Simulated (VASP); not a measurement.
# Tl2SnCl6 (P1) in VASP: a series of runs

The runs below take Tl2SnCl6 through single point, with PBEsol.

All numbers are computed with VASP 6.6.1; they aren't measurements. Logs are shortened: lines on timing, memory, paths and dates and some standing lists are left out, and cuts for length are marked.

## 1. The cell of the first run

The typed cell holds 9 atoms: a = 7.124 Å, b = 7.124 Å, c = 7.124 Å, α = 60.00°, β = 60.00°, γ = 60.00°.

## 2. Single point, PBEsol

Contents of INCAR:

```
  PREC = Accurate
  ENCUT = 520
  EDIFF = 1E-7
  ISMEAR = 0
  SIGMA = 0.1
  LREAL = F
  LASPH = T
  NELM = 100
  ALGO = Normal
  ISIF = 2
  LWAVE = F
  LCHARG = T
  GGA = PS
  LELF = T
  LVHAR = T
  NBANDS = 51
```

Contents of KPOINTS:

```
regular mesh
0
Gamma
  3 3 3
```

Contents of POSCAR:

```
Tl2SnCl6
1.0
    0.0000000000      5.0374560000      5.0374560000
    5.0374560000      0.0000000000      5.0374560000
    5.0374560000      5.0374560000      0.0000000000
Sn Tl Cl
1 2 6
Direct
    0.0008092378      0.0027278650     -0.0069962894
    0.2544572101      0.2471080641      0.2423348214
    0.7533464312      0.7455254200      0.7528928292
    0.7477405262      0.2397456176      0.2409470177
    0.2221650174      0.7638767465      0.2636389281
    0.2168126134      0.7666522546      0.7604931934
    0.7707434070      0.2623941529      0.7456956448
    0.2316699143      0.2359470733      0.8018666565
    0.7631683532      0.7647197315      0.2382998482
```

Potentials or basis: VASP PAW PBE potentials, release 64 (Sn_d, Tl_d, Cl).

Started as:

```sh
cat potpaw_PBE.64/Sn_d/POTCAR potpaw_PBE.64/Tl_d/POTCAR potpaw_PBE.64/Cl/POTCAR > POTCAR
mpirun -np 1 vasp_std > vasp.out
```

OUTCAR:

```text
PREC = Accurate
   ENCUT = 520
   EDIFF = 1E-7
   ISMEAR = 0
   LREAL = F
   LASPH = T
   NELM = 100
   ISIF = 2
   GGA = PS

 ion  position               nearest neighbor table
   1  0.001  0.003  0.993-   8 2.36   6 2.36   9 2.40   7 2.41   4 2.44   5 2.49
   2  0.254  0.247  0.242-   8 3.26
   3  0.753  0.746  0.753-
   4  0.748  0.240  0.241-   1 2.44
   5  0.222  0.764  0.264-   1 2.49
   6  0.217  0.767  0.760-   1 2.36
   7  0.771  0.262  0.746-   1 2.41
   8  0.232  0.236  0.802-   1 2.36   2 3.26
   9  0.763  0.765  0.238-   1 2.40

  LATTYP: Found a face centered cubic cell.
 ALAT       =    10.0749120000

  Lattice vectors:

 A1 = (   0.0000000000,   5.0374560000,   5.0374560000)
 A2 = (   5.0374560000,   0.0000000000,   5.0374560000)
 A3 = (   5.0374560000,   5.0374560000,   0.0000000000)

Analysis of symmetry for initial positions (statically):
=====================================================================
 Subroutine PRICEL returns:
 Original cell was already a primitive cell.

 Routine SETGRP: Setting up the symmetry group for a
 face centered cubic supercell.

 Subroutine GETGRP returns: Found  1 space group operations
 (whereof  1 operations were pure point group operations)
 out of a pool of 48 trial point group operations.

The static configuration has the point symmetry C_1 .

Analysis of symmetry for dynamics (positions and initial velocities):
=====================================================================
 Subroutine PRICEL returns:
 Original cell was already a primitive cell.

 Routine SETGRP: Setting up the symmetry group for a
 face centered cubic supercell.

 Subroutine GETGRP returns: Found  1 space group operations
 (whereof  1 operations were pure point group operations)
 out of a pool of 48 trial point group operations.

The dynamic configuration has the point symmetry C_1 .

 Subroutine INISYM returns: Found  1 space group operations
 (whereof  1 operations are pure point group operations),
 and found     1 'primitive' translations

----------------------------------------------------------------------------------------

                                     Primitive cell

  volume of cell :     255.6606

  direct lattice vectors                    reciprocal lattice vectors
     0.000000000  5.037456000  5.037456000    -0.099256450  0.099256450  0.099256450
     5.037456000  0.000000000  5.037456000     0.099256450 -0.099256450  0.099256450
     5.037456000  5.037456000  0.000000000     0.099256450  0.099256450 -0.099256450

  length of vectors
     7.124038595  7.124038595  7.124038595     0.171917215  0.171917215  0.171917215

  position of ions in fractional coordinates (direct lattice)
     0.000809238  0.002727865  0.993003711
     0.254457210  0.247108064  0.242334821
     0.753346431  0.745525420  0.752892829
     0.747740526  0.239745618  0.240947018
     0.222165017  0.763876747  0.263638928
     0.216812613  0.766652255  0.760493193
     0.770743407  0.262394153  0.745695645
     0.231669914  0.235947073  0.801866657
     0.763168353  0.764719732  0.238299848

  ion indices of the primitive-cell ions
   primitive index   ion index
                 1           1
                 2           2
                 3           3
                 4           4
                 5           5
                 6           6
                 7           7
                 8           8
                 9           9

----------------------------------------------------------------------------------------

 KPOINTS: regular mesh

Automatic generation of k-mesh.
 Grid dimensions read from file:
 generate k-points for:    3    3    3

 Generating k-lattice:

  Cartesian coordinates                     Fractional coordinates (reciprocal lattice)
    -0.033085483  0.033085483  0.033085483     0.333333333  0.000000000  0.000000000
     0.033085483 -0.033085483  0.033085483     0.000000000  0.333333333  0.000000000
     0.033085483  0.033085483 -0.033085483     0.000000000  0.000000000  0.333333333

  Length of vectors
     0.057305738  0.057305738  0.057305738

  Shift w.r.t. Gamma in fractional coordinates (k-lattice)
     0.000000000  0.000000000  0.000000000

 Subroutine IBZKPT returns following result:
 ===========================================

 Found     14 irreducible k-points:

 Following reciprocal coordinates:
            Coordinates               Weight
  0.000000  0.000000  0.000000      1.000000
  0.333333  0.000000  0.000000      2.000000
  0.000000  0.333333  0.000000      2.000000
  0.000000  0.000000  0.333333      2.000000
  0.333333  0.333333  0.333333      2.000000
  0.333333  0.333333  0.000000      2.000000
  0.000000  0.333333  0.333333      2.000000
  0.333333  0.000000  0.333333      2.000000
 -0.333333  0.333333  0.000000      2.000000
  0.000000 -0.333333  0.333333      2.000000
  0.333333  0.000000 -0.333333      2.000000
  0.333333  0.333333 -0.333333      2.000000
 -0.333333  0.333333 -0.333333      2.000000
  0.333333 -0.333333 -0.333333      2.000000
   k-points           NKPTS =     14   k-points in BZ     NKDIM =     14   number of bands    NBANDS=     51
   number of dos      NEDOS =    301   number of ions     NIONS =      9
   total plane-waves  NPLWV = 157464
   dimension x,y,z NGX =    54 NGY =   54 NGZ =   54
   dimension x,y,z NGXF=   108 NGYF=  108 NGZF=  108
   ions per type =               1   2   6
   NGX,Y,Z   is equivalent  to a cutoff of  12.60, 12.60, 12.60 a.u.
   NGXF,Y,Z  is equivalent  to a cutoff of  25.20, 25.20, 25.20 a.u.
 SYSTEM =  unknown system
   PREC   = accura    normal or accurate (medium, high low for compatibility)
   ISTART =      0    job   : 0-new  1-cont  2-samecut
   ICHARG =      2    charge: 1-file 2-atom 10-const
   ISPIN  =      1    spin polarized calculation?
   LNONCOLLINEAR =      F non collinear calculations
   LSORBIT =      F    spin-orbit coupling
   LASPH  =      T    aspherical Exc in radial PAW
   ENCUT  =  520.0 eV  38.22 Ry    6.18 a.u.  13.25 13.25 13.25*2*pi/ulx,y,z
   NELM   =    100;   NELMIN=  2; NELMDL= -5     # of ELM steps
   EDIFF  = 0.1E-06   stopping-criterion for ELM
   LREAL  =      F    real-space projection
   EDIFFG = 0.1E-05   stopping-criterion for IOM
   NSW    =      0    number of steps for IOM
   IBRION =     -1    ionic relax: 0-MD 1-quasi-New 2-CG
   NFREE  =      0    steps in history (QN), initial steepest desc. (CG)
   ISIF   =      2    stress and relaxation
   ISYM   =      2    0-nonsym 1-usesym 2-fastsym
   POTIM  = 0.5000    time-step for ionic-motion
   TEBEG  =    0.0;   TEEND  =   0.0 temperature during run
   PSTRESS=    0.0 pullay stress
   NELECT =      82.0000    total number of electrons
   NUPDOWN=      -1.0000    fix difference up-down
   EMIN   =  10.00;   EMAX   =-10.00  energy-range for DOS
   EFERMI =   0.00;   METHOD = LEGACY
   ISMEAR =     0;   SIGMA  =   0.10  broadening in eV -4-tet -1-fermi 0-gaus
   EFERMI_NEDOS =   21; number of points for ismear=-14 and -15
   IALGO  =     38    algorithm
   IMIX   =      4    mixing-type and parameters
     AMIX     =   0.40;   BMIX     =  1.00
     AMIX_MAG =   1.60;   BMIX_MAG =  1.00
  volume/ion in A,a.u.               =      28.41       191.70
  Fermi-wavevector in a.u.,A,eV,Ry     =   1.120620  2.117664 17.086035  1.255788
  Thomas-Fermi vector in A             =   2.257267
   LORBIT       =      0    0 simple, 1 ext, 2 COOP (PROOUT), +10 PAW based schemes
   GGA     = PS    functional components
   LHFCALC =     F    Hartree Fock is set to
   AEXX    =    0.0000 exact exchange contribution
   IVDW    =     0    specifies the selected vdW correction
   LEPSILON=     F    determine dielectric tensor
   LRPA    =     F    only Hartree local field effects (RPA)
 non-spin polarized calculation
 Gauss-broadening in eV      SIGMA  =   0.10
  energy-cutoff  :      520.00
  volume of cell :      255.66
 maximum number of plane-waves:      6895
 NGX is ok and might be reduce to    54
   NGX = 27   NGY = 27   NGZ = 27

 number of electron      81.9999996 magnetization

 Free energy of the ion-electron system (eV)
  ---------------------------------------------------
  ext. energy  EPLUGINS =         0.00000000
  ---------------------------------------------------
  free energy    TOTEN  =       -30.25134891 eV

  energy without entropy =      -30.25134891  energy(sigma->0) =      -30.25134891

 E-fermi :   1.4341     XC(G=0):  -8.7473

 val. band max:        0.9960147502   @ k =   0.3333   0.3333   0.0000
 cond. band min:       3.7095179390   @ k =   0.0000   0.0000   0.0000
 fundamental gap:      2.7135031889
 Fermi energy:         1.4340791441

 k-point     1 :       0.0000    0.0000    0.0000
  band No.  band energies     occupation
      1     -19.4309      2.00000
      2     -19.3899      2.00000
      3     -19.2126      2.00000
      4     -19.2054      2.00000
      5     -19.2020      2.00000
      6     -13.3263      2.00000
[... 43 lines left out ...]
     50       8.0255      0.00000
     51       8.1717      0.00000

 k-point     2 :       0.3333    0.0000    0.0000
  band No.  band energies     occupation
      1     -19.4310      2.00000
      2     -19.3900      2.00000
      3     -19.2126      2.00000
      4     -19.2054      2.00000
      5     -19.2020      2.00000
      6     -13.2641      2.00000
[... 43 lines left out ...]
     50       8.4181      0.00000
     51       8.7519      0.00000

 k-point     3 :       0.0000    0.3333    0.0000
  band No.  band energies     occupation
      1     -19.4311      2.00000
      2     -19.3900      2.00000
      3     -19.2126      2.00000
      4     -19.2054      2.00000
      5     -19.2020      2.00000
      6     -13.2493      2.00000
[... 583 lines left out ...]
     50       8.4230      0.00000
     51       8.7635      0.00000

 k-point    14 :       0.3333   -0.3333   -0.3333
  band No.  band energies     occupation
      1     -19.4311      2.00000
      2     -19.3900      2.00000
      3     -19.2126      2.00000
      4     -19.2054      2.00000
      5     -19.2020      2.00000
      6     -13.2015      2.00000
[... 43 lines left out ...]
     50       8.6833      0.00000
     51       8.9245      0.00000

------------------------ aborting loop because EDIFF is reached ----------------------------------------

  FORCE on cell =-STRESS in cart. coord.  units (eV):
  Direction    XX          YY          ZZ          XY          YZ          ZX
  --------------------------------------------------------------------------------------
  -------------------------------------------------------------------------------------
  Total        1.1250324     -0.2233361      2.0206847     -0.3027793      0.2462651     -0.3427836
  in kB        7.0503688     -1.3996055     12.6632546     -1.8974617      1.5432978     -2.1481609
  external PRESSURE =       6.1046726 kB  Pullay stress =       0.0000000 kB

 VOLUME and BASIS-vectors are now :
 -----------------------------------------------------------------------------
  energy-cutoff  :      520.00
  volume of cell :      255.66
      direct lattice vectors                 reciprocal lattice vectors
     0.000000000  5.037456000  5.037456000    -0.099256450  0.099256450  0.099256450
     5.037456000  0.000000000  5.037456000     0.099256450 -0.099256450  0.099256450
     5.037456000  5.037456000  0.000000000     0.099256450  0.099256450 -0.099256450

 POSITION                                       TOTAL-FORCE (eV/Angst)
 -----------------------------------------------------------------------------------
      5.01595      5.00629      0.01782         0.846829      0.482522     -0.494160
      2.46555      2.50257      2.52661         0.007790      0.014707     -0.022836
      7.54822      7.58761      7.55050        -0.045962      0.007500      0.020974
      2.42147      4.98047      4.97442         0.419936     -0.046976     -0.054699
      5.17607      2.44722      4.96714        -0.209660      0.019989     -0.013294
      7.69293      4.92314      4.95416        -0.728031      0.165174      0.213244
      5.07821      7.63900      5.20438        -0.027356     -0.444525     -0.038811
      5.22794      5.20639      2.35560        -0.238724     -0.024664      1.025472
      5.05267      5.04485      7.69667        -0.024822     -0.173726     -0.635890
 -----------------------------------------------------------------------------------
    total drift:                               -0.000574     -0.000780      0.000016

  FREE ENERGIE OF THE ION-ELECTRON SYSTEM (eV)
  ---------------------------------------------------
  free  energy   TOTEN  =       -30.2513489064 eV

  energy  without entropy=      -30.2513489064  energy(sigma->0) =      -30.25134891
```

Run time: 3.4 min. Hardware: 1 thread of AMD EPYC 9R45 (Zen 5), shared host; peak memory 0.45 GiB.

Results:

```yaml
Free_energy: -30.2513 eV
Pressure: 0.6 GPa
Largest_force: 1.093 eV/Å
Band_gap_on_the_k_mesh: 2.71 eV (least direct gap 2.72 eV)
```

Forces on the atoms (eV/Å):
```
Sn   0.847  0.483 -0.494
Tl   0.008  0.015 -0.023
Tl  -0.046  0.007  0.021
Cl   0.420 -0.047 -0.055
Cl  -0.210  0.020 -0.013
Cl  -0.728  0.165  0.213
Cl  -0.027 -0.445 -0.039
Cl  -0.239 -0.025  1.025
Cl  -0.025 -0.174 -0.636
```

Stress tensor (GPa, compression positive):
```
 0.71 -0.19 -0.21
-0.19 -0.14  0.15
-0.21  0.15  1.27
```

Caveat: the PAW data sets were made with another functional, which shifts forces and pressure a little; spin-orbit coupling is left out, which moves the levels of the heavy elements.

[end of part 1 of 2]
